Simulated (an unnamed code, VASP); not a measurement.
# Cross-check of ZrSe3 between VASP and the unnamed code, part 2 of 2

Wanted: the spread between two codes on one cell, functional and k mesh. The cell is taken from a series of runs on this material, whose earlier steps may have relaxed, scaled, displaced or heated it; both programs get it as it stands.

VASP 6.6.1 and the unnamed code.

So far: Set-up; the unnamed code: single point, HSE06; VASP: single point, HSE06.

### Step 3. VASP: single point, HSE06 (continued)

Level of this step: HSE06; plane waves and PAW (Zr_sv, Se) (VASP).

Numbers of over 12 decimals in the logs are rounded to 6 here.

Parts of OUTCAR (step 3):

```text
ion  position               nearest neighbor table
   1  0.286  0.250  0.652-   4 2.74   4 2.74   6 2.76   6 2.76   8 2.76   8 2.76   3 2.91   3 2.91

  LATTYP: Found a simple monoclinic cell.
 ALAT       =     5.5000608691
 B/A-ratio  =     0.6874688159
 C/A-ratio  =     1.7699507384
 COS(beta)  =    -0.1323736071

 Subroutine GETGRP returns: Found  4 space group operations
 (whereof  2 operations were pure point group operations)

The static configuration has the point symmetry S_2 .
 The point group associated with its full space group is C_2h.

 Found     18 irreducible k-points:

   k-points           NKPTS =     18   k-points in BZ     NKDIM =     32   number of bands    NBANDS=     38

   dimension x,y,z NGX =    36 NGY =   28 NGZ =   64
   dimension x,y,z NGXF=    72 NGYF=   56 NGZF=  128

   ENCUT  =  400.0 eV  29.40 Ry    5.42 a.u.   8.97  6.17 15.88*2*pi/ulx,y,z

   NELECT =      60.0000    total number of electrons

 k-points in reciprocal lattice and weights: Automatic mesh
   0.00000000  0.00000000  0.00000000       0.031
   0.25000000  0.00000000 -0.00000000       0.062
   0.50000000  0.00000000 -0.00000000       0.031
   0.00000000  0.25000000  0.00000000       0.062
   0.25000000  0.25000000 -0.00000000       0.125
   0.50000000  0.25000000 -0.00000000       0.062
   0.00000000  0.50000000  0.00000000       0.031
   0.25000000  0.50000000 -0.00000000       0.062
   0.50000000  0.50000000 -0.00000000       0.031
[...]
0.25000000  0.50000000  0.50000000       0.062
   0.50000000  0.50000000  0.50000000       0.031

  exchange ACFDT corr.  =         0.00000000  see jH, gK, PRB 81, 115126

 average (electrostatic) potential at core
       1 -75.4023       2 -75.4023       3 -49.6044       4 -49.6044       5 -50.5300
       6 -50.5300       7 -50.5189       8 -50.5189

 E-fermi :   3.8148

 k-point     1 :       0.0000    0.0000    0.0000
  band No.  band energies     occupation
    ...
     26       2.8945      2.00000
     27       2.9818      2.00000
     28       3.0814      2.00000
     29       3.6438      2.00000
     30       3.6713      2.00000
     31       5.1934      0.00000
     32       5.6272      0.00000
     33       7.1465      0.00000
     34       7.4136      0.00000
     35       7.5139      0.00000
    ...

 k-point     2 :       0.2500    0.0000   -0.0000
  band No.  band energies     occupation
    ...
     26       2.5295      2.00000
     27       3.0701      2.00000
     28       3.1358      2.00000
     29       3.2327      2.00000
     30       3.5917      2.00000
     31       5.3979      0.00000
     32       5.6706      0.00000
     33       6.3428      0.00000
     34       6.7861      0.00000
     35       6.9432      0.00000
    ...

 k-point     3 :       0.5000    0.0000   -0.0000
  band No.  band energies     occupation
    ...
     26       1.9529      2.00000
     27       2.7713      2.00000
     28       3.1097      2.00000
     29       3.2893      2.00000
     30       3.3366      2.00000
     31       4.9598      0.00000
     32       5.2014      0.00000
     33       5.7009      0.00000
     34       5.7789      0.00000
     35       6.6247      0.00000
    ...

  Total       -1.8798567     -1.1069973     -1.1147062      0.0000000      0.0000000      0.0133283
  in kB      -15.0091950     -8.8385134     -8.9000630      0.0000000      0.0000000      0.1064159
  external PRESSURE =     -10.9159238 kB  Pullay stress =       0.0000000 kB

  energy-cutoff  :      400.00
  volume of cell :      200.67
      direct lattice vectors                 reciprocal lattice vectors
     5.500049509  0.000000000 -0.011178568     0.181865145  0.000000000  0.023911759
     0.000000000  3.781120333  0.000000000     0.000000000  0.264471879  0.000000000
    -1.269021400  0.000000000  9.651768343     0.000210634  0.000000000  0.103635651

 POSITION                                       TOTAL-FORCE (eV/Angst)
 -----------------------------------------------------------------------------------
      0.74256      0.94528      6.29310         0.001589     -0.000000      0.019463
      3.48847      2.83584      3.34749        -0.001589     -0.000000     -0.019463
      3.49280      0.94528      5.32813        -0.001357     -0.000000     -0.090957
      0.73823      2.83584      4.31246         0.001357      0.000000      0.090957
      2.30542      0.94528      1.72952         0.195725      0.000000      0.145870
      1.92560      2.83584      7.91107        -0.195725     -0.000000     -0.145870
      4.64749      0.94528      1.70359        -0.192929     -0.000000      0.149009
     -0.41646      2.83584      7.93700         0.192929     -0.000000     -0.149009
 -----------------------------------------------------------------------------------
    total drift:                               -0.000001      0.000011     -0.000005

  FREE ENERGIE OF THE ION-ELECTRON SYSTEM (eV)
  ---------------------------------------------------
  free  energy   TOTEN  =       -56.0137723672 eV

  energy  without entropy=      -56.0137723672  energy(sigma->0) =      -56.01377237

 total charge
# of ion       s       p       d       tot
------------------------------------------
    1        2.145   5.995   1.411   9.551
    2        2.145   5.995   1.411   9.551
    3        1.454   2.473   0.027   3.955
    4        1.454   2.473   0.027   3.955
    5        1.498   2.338   0.048   3.884
    6        1.498   2.338   0.048   3.884
    7        1.499   2.335   0.048   3.882
    8        1.499   2.335   0.048   3.882
--------------------------------------------------
tot         13.192  26.283   3.068  42.543

[... 3 further parts left out ...]
```

The run ends at a pressure of -1.09 GPa, with forces up to 0.24 eV/Å.

### Step 4. Differences

Known differences besides the potentials themselves: exact exchange at q = 0 is treated differently, which shows on coarse meshes; VASP keeps PBE cores, the unnamed code makes them for the functional; fixed occupations in the unnamed code, narrow Gaussian smearing in VASP; the data sets hold 120 valence electrons in the unnamed code (on its default PAW (the set named soft_2) files) and 60 in VASP; the cutoff is 420 eV in the unnamed code and 400 eV in VASP; VASP takes a coarser grid for exact exchange (PRECFOCK = Fast). Total energies have different zeros and are not compared.

Compared:

```tsv
quantity	unnamed code	VASP	difference
gap on the k mesh (eV)	1.280	1.288	-0.008
```

A gap on the mesh is an upper bound, since the band edges may lie between its points.

### Step 5. Outcome

```
difference in gap on the k mesh (single point, HSE06) : -0.0084 eV
```

**Reading.** The difference in gap on the k mesh is -0.0084 eV (single point, HSE06), within the 0.08 eV picked in this series as the mark of a large difference. The data sets hold unlike numbers of valence electrons (120 in the unnamed code and 60 in VASP), so part of the differences may come from the potentials. Such differences can come from data sets, numerical settings and the points named under the comparisons, not from the functional's error against experiment.

Measured cost of the runs behind these results (HSE06, ZrSe3, 8 atoms, k-mesh 4×4×2), on shared hosts:

| program | run | cutoff | hardware | wall time |
| --- | --- | --- | --- | --- |
| VASP | SCF | 400 eV | 16 MPI ranks of AMD EPYC 7R43 (Zen 3) | not given |
| unnamed code | SCF and bands | 420 eV | 1 × NVIDIA H100 80GB HBM3 (shared by up to 6 runs) with 3 threads of AMD EPYC 7R13 (Zen 3) | 50 s |

[Lines on the potential files, build, host, timing and source positions are cut from VASP's logs without a mark.]

[Logs are printed without paths, hosts, clocks, repeated set-up lines and the standing remarks that a program may print on its own settings, such as how far it seeks lower states.]

[Hosts, paths, dates, database ids (printed as entryN), source tags and the programs' standing remarks are cut or masked in the printed files.]

[VASP runs that did not converge can be left out without a line of their own.]
